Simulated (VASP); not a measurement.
# BiBrO (P4/nmm) in VASP: notebook

Runs on BiBrO. Level: PBEsol. Tasks: single point.

All numbers are computed with VASP 6.6.1; they aren't measurements. Logs are shortened: lines on timing, memory, paths and dates and some standing lists are left out, and cuts for length are marked.

## (1) The cell of the first run

Symmetry: P4/nmm, No. 129, tetragonal system. The conventional cell has a = 3.907 Å, b = 3.907 Å, c = 8.525 Å, α = 90.00°, β = 90.00°, γ = 90.00°. Within 3.2 Å of Bi (site symmetry 4mm) lie 4 O at 2.32 Å and 4 Br at 3.17 Å. Br (site symmetry 4mm) has 5 Bi at 3.17 to 4.07 Å and 4 O at 3.42 Å and 8 Br at 3.91 to 4.01 Å within 4.2 Å. O (site symmetry -4m2) has 4 Bi at 2.32 Å and 4 O at 2.76 Å within 3.1 Å.

## (2) Single point, PBEsol (21.69 Å³/atom)

Input file INCAR:

```
ALGO = Normal
EDIFF = 1E-7
ENCUT = 520
GGA = PS
ISIF = 2
ISMEAR = 0
LASPH = True
LCHARG = False
LREAL = False
LWAVE = False
NBANDS = 37
NELM = 60
PREC = Accurate
SIGMA = 0.02
```

Input file KPOINTS:

```
k-points
0
Gamma
  8 8 4
```

Input file POSCAR:

```
BiBrO
1.0
    3.9071110847      0.0000000000      0.0000000000
    0.0000000000      3.9071110847      0.0000000000
    0.0000000000      0.0000000000      8.5246269305
Bi Br O
2 2 2
Direct
    0.0000000000      0.5000000000      0.1471754399
    0.5000000000      0.0000000000      0.8528245601
    0.0000000000      0.5000000000      0.6700987614
    0.5000000000      0.0000000000      0.3299012386
    0.0000000000      0.0000000000      0.0000000000
    0.5000000000      0.5000000000      0.0000000000
```

Potentials or basis: VASP PAW PBE potentials, release 64 (Bi_d, Br, O).

The run is started by

```bash
cat potpaw_PBE.64/Bi_d/POTCAR potpaw_PBE.64/Br/POTCAR potpaw_PBE.64/O/POTCAR > POTCAR
mpirun -np 1 vasp_std > vasp.out
```

OUTCAR:

```text
EDIFF = 1E-7
   ENCUT = 520
   GGA = PS
   ISIF = 2
   ISMEAR = 0
   LASPH = True
   LREAL = False
   NELM = 60
   PREC = Accurate

 ion  position               nearest neighbor table
   1  0.000  0.500  0.147-   5 2.32   6 2.32   5 2.32   6 2.32   4 3.17   4 3.17   4 3.17   4 3.17
                             2 3.73   2 3.73   2 3.73   2 3.73
   2  0.500  0.000  0.853-   5 2.32   6 2.32   6 2.32   5 2.32   3 3.17   3 3.17   3 3.17   3 3.17
                             1 3.73   1 3.73   1 3.73   1 3.73
   3  0.000  0.500  0.670-   2 3.17   2 3.17   2 3.17   2 3.17
   4  0.500  0.000  0.330-   1 3.17   1 3.17   1 3.17   1 3.17
   5  0.000  0.000  0.000-   1 2.32   2 2.32   1 2.32   2 2.32
   6  0.500  0.500  0.000-   1 2.32   2 2.32   2 2.32   1 2.32

  LATTYP: Found a simple tetragonal cell.
 ALAT       =     3.9071110847
 C/A-ratio  =     2.1818235381

  Lattice vectors:

 A1 = (   3.9071110847,   0.0000000000,   0.0000000000)
 A2 = (   0.0000000000,   3.9071110847,   0.0000000000)
 A3 = (   0.0000000000,   0.0000000000,   8.5246269305)

Analysis of symmetry for initial positions (statically):
=====================================================================
 Subroutine PRICEL returns:
 Original cell was already a primitive cell.

 Routine SETGRP: Setting up the symmetry group for a
 simple tetragonal supercell.

 Subroutine GETGRP returns: Found 16 space group operations
 (whereof  8 operations were pure point group operations)
 out of a pool of 16 trial point group operations.

The static configuration has the point symmetry D_2d.
 The point group associated with its full space group is D_4h.

Analysis of symmetry for dynamics (positions and initial velocities):
=====================================================================
 Subroutine PRICEL returns:
 Original cell was already a primitive cell.

 Routine SETGRP: Setting up the symmetry group for a
 simple tetragonal supercell.

 Subroutine GETGRP returns: Found 16 space group operations
 (whereof  8 operations were pure point group operations)
 out of a pool of 16 trial point group operations.

The dynamic configuration has the point symmetry D_2d.
 The point group associated with its full space group is D_4h.

 Subroutine INISYM returns: Found 16 space group operations
 (whereof  8 operations are pure point group operations),
 and found     1 'primitive' translations

----------------------------------------------------------------------------------------

                                     Primitive cell

  volume of cell :     130.1328

  direct lattice vectors                    reciprocal lattice vectors
     3.907111085  0.000000000  0.000000000     0.255943580  0.000000000  0.000000000
     0.000000000  3.907111085  0.000000000     0.000000000  0.255943580  0.000000000
     0.000000000  0.000000000  8.524626931     0.000000000  0.000000000  0.117307186

  length of vectors
     3.907111085  3.907111085  8.524626931     0.255943580  0.255943580  0.117307186

  position of ions in fractional coordinates (direct lattice)
     0.000000000  0.500000000  0.147175440
     0.500000000  0.000000000  0.852824560
     0.000000000  0.500000000  0.670098761
     0.500000000  0.000000000  0.329901239
     0.000000000  0.000000000  0.000000000
     0.500000000  0.500000000  0.000000000

  ion indices of the primitive-cell ions
   primitive index   ion index
                 1           1
                 2           2
                 3           3
                 4           4
                 5           5
                 6           6

----------------------------------------------------------------------------------------

 KPOINTS: k-points

Automatic generation of k-mesh.
 Grid dimensions read from file:
 generate k-points for:    8    8    4

 Generating k-lattice:

  Cartesian coordinates                     Fractional coordinates (reciprocal lattice)
     0.031992948  0.000000000  0.000000000     0.125000000  0.000000000  0.000000000
     0.000000000  0.031992948  0.000000000     0.000000000  0.125000000  0.000000000
     0.000000000  0.000000000  0.029326797     0.000000000  0.000000000  0.250000000

  Length of vectors
     0.031992948  0.031992948  0.029326797

  Shift w.r.t. Gamma in fractional coordinates (k-lattice)
     0.000000000  0.000000000  0.000000000

 Subroutine IBZKPT returns following result:
 ===========================================

 Found     45 irreducible k-points:

 Following reciprocal coordinates:
            Coordinates               Weight
  0.000000  0.000000  0.000000      1.000000
  0.125000  0.000000  0.000000      4.000000
  0.250000  0.000000  0.000000      4.000000
  0.375000  0.000000  0.000000      4.000000
  0.500000  0.000000  0.000000      2.000000
  0.125000  0.125000  0.000000      4.000000
[... 16 lines left out ...]
  0.375000  0.125000  0.250000     16.000000
  0.500000  0.125000  0.250000      8.000000
 [... further k-points ...]
   k-points           NKPTS =     45   k-points in BZ     NKDIM =     45   number of bands    NBANDS=     37
   number of dos      NEDOS =    301   number of ions     NIONS =      6
   total plane-waves  NPLWV =  57600
   dimension x,y,z NGX =    30 NGY =   30 NGZ =   64
   dimension x,y,z NGXF=    60 NGYF=   60 NGZF=  128
   ions per type =               2   2   2
   NGX,Y,Z   is equivalent  to a cutoff of  12.76, 12.76, 12.48 a.u.
   NGXF,Y,Z  is equivalent  to a cutoff of  25.53, 25.53, 24.96 a.u.
 SYSTEM =  unknown system
   PREC   = accura    normal or accurate (medium, high low for compatibility)
   ISTART =      0    job   : 0-new  1-cont  2-samecut
   ICHARG =      2    charge: 1-file 2-atom 10-const
   ISPIN  =      1    spin polarized calculation?
   LNONCOLLINEAR =      F non collinear calculations
   LSORBIT =      F    spin-orbit coupling
   LASPH  =      T    aspherical Exc in radial PAW
   ENCUT  =  520.0 eV  38.22 Ry    6.18 a.u.   7.26  7.26 15.85*2*pi/ulx,y,z
   NELM   =     60;   NELMIN=  2; NELMDL= -5     # of ELM steps
   EDIFF  = 0.1E-06   stopping-criterion for ELM
   LREAL  =      F    real-space projection
   EDIFFG = 0.1E-05   stopping-criterion for IOM
   NSW    =      0    number of steps for IOM
   IBRION =     -1    ionic relax: 0-MD 1-quasi-New 2-CG
   NFREE  =      0    steps in history (QN), initial steepest desc. (CG)
   ISIF   =      2    stress and relaxation
   ISYM   =      2    0-nonsym 1-usesym 2-fastsym
   POTIM  = 0.5000    time-step for ionic-motion
   TEBEG  =    0.0;   TEEND  =   0.0 temperature during run
   PSTRESS=    0.0 pullay stress
   NELECT =      56.0000    total number of electrons
   NUPDOWN=      -1.0000    fix difference up-down
   EMIN   =  10.00;   EMAX   =-10.00  energy-range for DOS
   EFERMI =   0.00;   METHOD = LEGACY
   ISMEAR =     0;   SIGMA  =   0.02  broadening in eV -4-tet -1-fermi 0-gaus
   EFERMI_NEDOS =   21; number of points for ismear=-14 and -15
   IALGO  =     38    algorithm
   IMIX   =      4    mixing-type and parameters
     AMIX     =   0.40;   BMIX     =  1.00
     AMIX_MAG =   1.60;   BMIX_MAG =  1.00
  volume/ion in A,a.u.               =      21.69       146.36
  Fermi-wavevector in a.u.,A,eV,Ry     =   1.235972  2.335648 20.784615  1.527626
  Thomas-Fermi vector in A             =   2.370599
   LORBIT       =      0    0 simple, 1 ext, 2 COOP (PROOUT), +10 PAW based schemes
   GGA     = PS    functional components
   LHFCALC =     F    Hartree Fock is set to
   AEXX    =    0.0000 exact exchange contribution
   IVDW    =     0    specifies the selected vdW correction
   LEPSILON=     F    determine dielectric tensor
   LRPA    =     F    only Hartree local field effects (RPA)
 non-spin polarized calculation
 Gauss-broadening in eV      SIGMA  =   0.02
  energy-cutoff  :      520.00
  volume of cell :      130.13
 maximum number of plane-waves:      3536
 NGX is ok and might be reduce to    30
   NGX = 15   NGY = 15   NGZ = 31

 number of electron      55.9999994 magnetization

 Free energy of the ion-electron system (eV)
  ---------------------------------------------------
  ext. energy  EPLUGINS =         0.00000000
  ---------------------------------------------------
  free energy    TOTEN  =       -29.79413096 eV

  energy without entropy =      -29.79413096  energy(sigma->0) =      -29.79413096

 E-fermi :   3.6766     XC(G=0):  -9.9246

 val. band max:        3.5435079436   @ k =   0.3750   0.0000   0.5000
 cond. band min:       5.7162858654   @ k =   0.0000   0.0000   0.5000
 fundamental gap:      2.1727779218
 Fermi energy:         3.6765965346

 k-point     1 :       0.0000    0.0000    0.0000
  band No.  band energies     occupation
      1     -18.5377      2.00000
      2     -18.3447      2.00000
      3     -18.3447      2.00000
      4     -18.3374      2.00000
      5     -18.3312      2.00000
      6     -18.3042      2.00000
[... 29 lines left out ...]
     36      11.5734      0.00000
     37      11.7678      0.00000

 k-point     2 :       0.1250    0.0000    0.0000
  band No.  band energies     occupation
      1     -18.5329      2.00000
      2     -18.3449      2.00000
      3     -18.3433      2.00000
      4     -18.3302      2.00000
      5     -18.3283      2.00000
      6     -18.3031      2.00000
[... 29 lines left out ...]
     36      11.8935      0.00000
     37      11.9226      0.00000

 k-point     3 :       0.2500    0.0000    0.0000
  band No.  band energies     occupation
      1     -18.5209      2.00000
      2     -18.3601      2.00000
      3     -18.3418      2.00000
      4     -18.3395      2.00000
      5     -18.3127      2.00000
      6     -18.3117      2.00000
[... 29 lines left out ...]
     36      12.3451      0.00000
     37      12.6375      0.00000
[... 761 lines left out ...]
 k-point    23 :       0.3750    0.1250    0.2500
  band No.  band energies     occupation
      1     -18.5065      2.00000
      2     -18.4343      2.00000
      3     -18.3307      2.00000
      4     -18.3277      2.00000
      5     -18.3151      2.00000
      6     -18.3095      2.00000
[... 29 lines left out ...]
     36      12.3771      0.00000
     37      12.8690      0.00000

 k-point    24 :       0.5000    0.1250    0.2500
  band No.  band energies     occupation
      1     -18.4795      2.00000
      2     -18.4795      2.00000
      3     -18.3218      2.00000
      4     -18.3218      2.00000
      5     -18.3206      2.00000
      6     -18.3206      2.00000
[... 29 lines left out ...]
     36      12.1646      0.00000
     37      12.8779      0.00000

 [... further k-points ...]

------------------------ aborting loop because EDIFF is reached ----------------------------------------

  FORCE on cell =-STRESS in cart. coord.  units (eV):
  Direction    XX          YY          ZZ          XY          YZ          ZX
  --------------------------------------------------------------------------------------
  -------------------------------------------------------------------------------------
  Total       -0.2562487     -0.2562487     -0.1984409      0.0000000      0.0000000      0.0000000
  in kB       -3.1548977     -3.1548977     -2.4431765      0.0000000      0.0000000      0.0000000
  external PRESSURE =      -2.9176573 kB  Pullay stress =       0.0000000 kB

 VOLUME and BASIS-vectors are now :
 -----------------------------------------------------------------------------
  energy-cutoff  :      520.00
  volume of cell :      130.13
      direct lattice vectors                 reciprocal lattice vectors
     3.907111085  0.000000000  0.000000000     0.255943580  0.000000000  0.000000000
     0.000000000  3.907111085  0.000000000     0.000000000  0.255943580  0.000000000
     0.000000000  0.000000000  8.524626931     0.000000000  0.000000000  0.117307186

 POSITION                                       TOTAL-FORCE (eV/Angst)
 -----------------------------------------------------------------------------------
      0.00000      1.95356      1.25462        -0.000000      0.000000      0.046016
      1.95356      0.00000      7.27001         0.000000     -0.000000     -0.046016
      0.00000      1.95356      5.71234        -0.000000      0.000000      0.000275
      1.95356      0.00000      2.81228         0.000000      0.000000     -0.000275
      0.00000      0.00000      0.00000        -0.000000     -0.000000      0.000000
      1.95356      1.95356      0.00000        -0.000000      0.000000      0.000000
 -----------------------------------------------------------------------------------
    total drift:                                0.000000      0.000000      0.000000

  FREE ENERGIE OF THE ION-ELECTRON SYSTEM (eV)
  ---------------------------------------------------
  free  energy   TOTEN  =       -29.7941309569 eV

  energy  without entropy=      -29.7941309569  energy(sigma->0) =      -29.79413096
```

It took 3.7 min on 1 thread of Intel Xeon Platinum 8488C (Sapphire Rapids), shared host; peak memory 0.34 GiB.

What came out:

```
Free energy            : -29.7941 eV
Pressure               : -0.3 GPa
Largest force          : 0.046 eV/Å
Band gap on the k mesh : 2.17 eV (least direct gap 2.43 eV)
```

Forces in eV/Å, atoms in the order of the input:
```
Bi   0.000  0.000  0.046
Bi   0.000  0.000 -0.046
Br   0.000  0.000  0.000
Br   0.000  0.000  0.000
O    0.000  0.000  0.000
O    0.000  0.000  0.000
```

Levels at points of the mesh, in eV from the valence-band top:
| k point | band 26 | band 27 | band 28 | band 29 | band 30 | band 31 |
| --- | --- | --- | --- | --- | --- | --- |
| (0.00, 0.00, 0.00) | -0.84 | -0.84 | -0.70 | 2.29 | 3.07 | 4.94 |
| (0.50, 0.00, 0.00) | -0.48 | -0.14 | -0.14 | 4.30 | 4.30 | 4.92 |
| (0.50, 0.50, 0.00) | -0.91 | -0.77 | -0.77 | 3.43 | 3.43 | 5.07 |
| (0.00, 0.00, 0.50) | -0.56 | -0.56 | -0.26 | 2.17 | 2.53 | 4.82 |
| (0.50, 0.00, 0.50) | -0.48 | -0.13 | -0.13 | 4.17 | 4.17 | 4.94 |
| (0.50, 0.50, 0.50) | -0.95 | -0.91 | -0.91 | 3.91 | 3.91 | 5.24 |

Caveat: the PAW data sets were made with another functional, which shifts forces and pressure a little; spin-orbit coupling is left out, which moves the levels of the heavy elements; this functional lacks dispersion, which binds layers or chains, so the pressure and a relaxed spacing across them are unreliable. A k mesh can miss the band edges.

## (3) Single point, PBEsol (22.32 Å³/atom)

This run uses another cell than the first one, of 22.32 Å³/atom.

Input file INCAR:

```
  PREC = Accurate
  ENCUT = 520
  EDIFF = 1E-7
  ISMEAR = 0
  SIGMA = 0.02
  LREAL = F
  LASPH = T
  NELM = 80
  ALGO = Normal
  ISIF = 2
  LWAVE = F
  LCHARG = T
  GGA = PS
  LELF = T
  LVHAR = T
  NBANDS = 37
```

Input file KPOINTS:

```
Automatic mesh
0
Gamma
  8 8 4
```

Input file POSCAR:

```
BiBrO
1.0
    3.9056431954      0.0000000000      0.0000000000
    0.0000000000      3.9056431954      0.0000000000
    0.0000000000      0.0000000000      8.7795126662
Bi Br O
2 2 2
Direct
    0.0000000000      0.5000000000      0.1429914520
    0.5000000000      0.0000000000      0.8570085480
    0.0000000000      0.5000000000      0.6786754309
    0.5000000000      0.0000000000      0.3213245691
    0.0000000000      0.0000000000      0.0000000000
    0.5000000000      0.5000000000      0.0000000000
```

Potentials or basis: VASP PAW PBE potentials, release 64 (Bi_d, Br, O).

The run is started by

```bash
cat potpaw_PBE.64/Bi_d/POTCAR potpaw_PBE.64/Br/POTCAR potpaw_PBE.64/O/POTCAR > POTCAR
mpirun -np 1 vasp_std > vasp.out
```

It took 4.1 min on 1 thread of Intel Xeon Platinum 8488C (Sapphire Rapids), shared host; peak memory 0.37 GiB.

The run converged. Its results:

```yaml
Free_energy: -29.7860 eV
Pressure: -0.4 GPa
Largest_force: 0.047 eV/Å
Band_gap_on_the_k_mesh: 2.23 eV (least direct gap 2.54 eV)
```

Forces in eV/Å, atoms in the order of the input:
```
Bi   0.000  0.000  0.047
Bi   0.000  0.000 -0.047
Br   0.000  0.000  0.002
Br   0.000  0.000 -0.002
O    0.000  0.000  0.000
O    0.000  0.000  0.000
```

Levels at points of the mesh, in eV from the valence-band top:
| k point | band 24 | band 25 | band 26 | band 27 | band 28 | band 29 | band 30 | band 31 | band 32 | band 33 |
| --- | --- | --- | --- | --- | --- | --- | --- | --- | --- | --- |
| (0.00, 0.00, 0.00) | -0.83 | -0.83 | -0.74 | -0.74 | -0.71 | 2.30 | 3.03 | 4.95 | 4.95 | 6.68 |
| (0.50, 0.00, 0.00) | -0.87 | -0.42 | -0.42 | -0.14 | -0.14 | 4.33 | 4.33 | 4.96 | 4.96 | 5.49 |
| (0.50, 0.50, 0.00) | -1.29 | -0.88 | -0.88 | -0.73 | -0.73 | 3.50 | 3.50 | 5.11 | 5.11 | 6.24 |
| (0.00, 0.00, 0.50) | -0.98 | -0.94 | -0.56 | -0.56 | -0.31 | 2.23 | 2.58 | 4.86 | 4.86 | 6.75 |
| (0.50, 0.00, 0.50) | -0.76 | -0.42 | -0.42 | -0.14 | -0.14 | 4.22 | 4.22 | 4.98 | 4.98 | 5.45 |
| (0.50, 0.50, 0.50) | -1.59 | -0.88 | -0.88 | -0.86 | -0.86 | 3.87 | 3.87 | 5.25 | 5.25 | 5.81 |

Caveat: the PAW data sets were made with another functional, which shifts forces and pressure a little; spin-orbit coupling is left out, which moves the levels of the heavy elements; this functional lacks dispersion, which binds layers or chains, so the pressure and a relaxed spacing across them are unreliable.

(Continued in part 2 of 2.)
